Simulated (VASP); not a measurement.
Set up this calculation in VASP 6.6.1, as the native input.

```
Task                   : single point
Functional             : LDA
Potentials or basis    : VASP PAW LDA potentials, release 64 (Zn, Ag)
Cutoff                 : 520 eV
k mesh                 : 5 × 5 × 5
Occupations            : fermi-dirac, width 0.15 eV
Spin                   : no spin polarisation
Dipole correction      : no
Further INCAR settings : ALGO = Normal; EDIFF = 1e-06; NBANDS = 30
```

The structure of ZnAg3 lies in POSCAR:

```
ZnAg3
1.0
    4.0413130000      0.0000000000      0.0000000000
    0.0000000000      4.0413130000      0.0000000000
    0.0000000000      0.0000000000      4.0413130000
Zn Ag
1 3
Direct
    0.0000000000      0.0000000000      0.0000000000
    0.0000000000      0.5000000000      0.5000000000
    0.5000000000      0.0000000000      0.5000000000
    0.5000000000      0.5000000000      0.0000000000
```

The cell comes from a database or a generator and needn't be the stable form of this composition.

The input as run:

INCAR

```
  PREC = Accurate
  ENCUT = 520
  EDIFF = 1E-6
  ISMEAR = -1
  SIGMA = 0.15
  LREAL = F
  LASPH = T
  NELM = 80
  ALGO = Normal
  ISIF = 2
  LWAVE = F
  LCHARG = T
  LELF = T
  LVHAR = T
  NBANDS = 30
```

KPOINTS

```
regular mesh
0
Gamma
  5 5 5
```

Potentials or basis: VASP PAW LDA potentials, release 64 (Zn, Ag).

Run with:

```console
$ cat potpaw_LDA.64/Zn/POTCAR potpaw_LDA.64/Ag/POTCAR > POTCAR
$ mpirun -np 1 vasp_std > vasp.out
```

Results of the run:

```json
{
  "Pressure": "-8.0 GPa",
  "Band gap on the k mesh": "none (metal or under the smearing width)"
}
```

Wall time 29 s on 1 thread of Intel Xeon 6975P-C, on a shared host, peak memory 0.15 GiB.
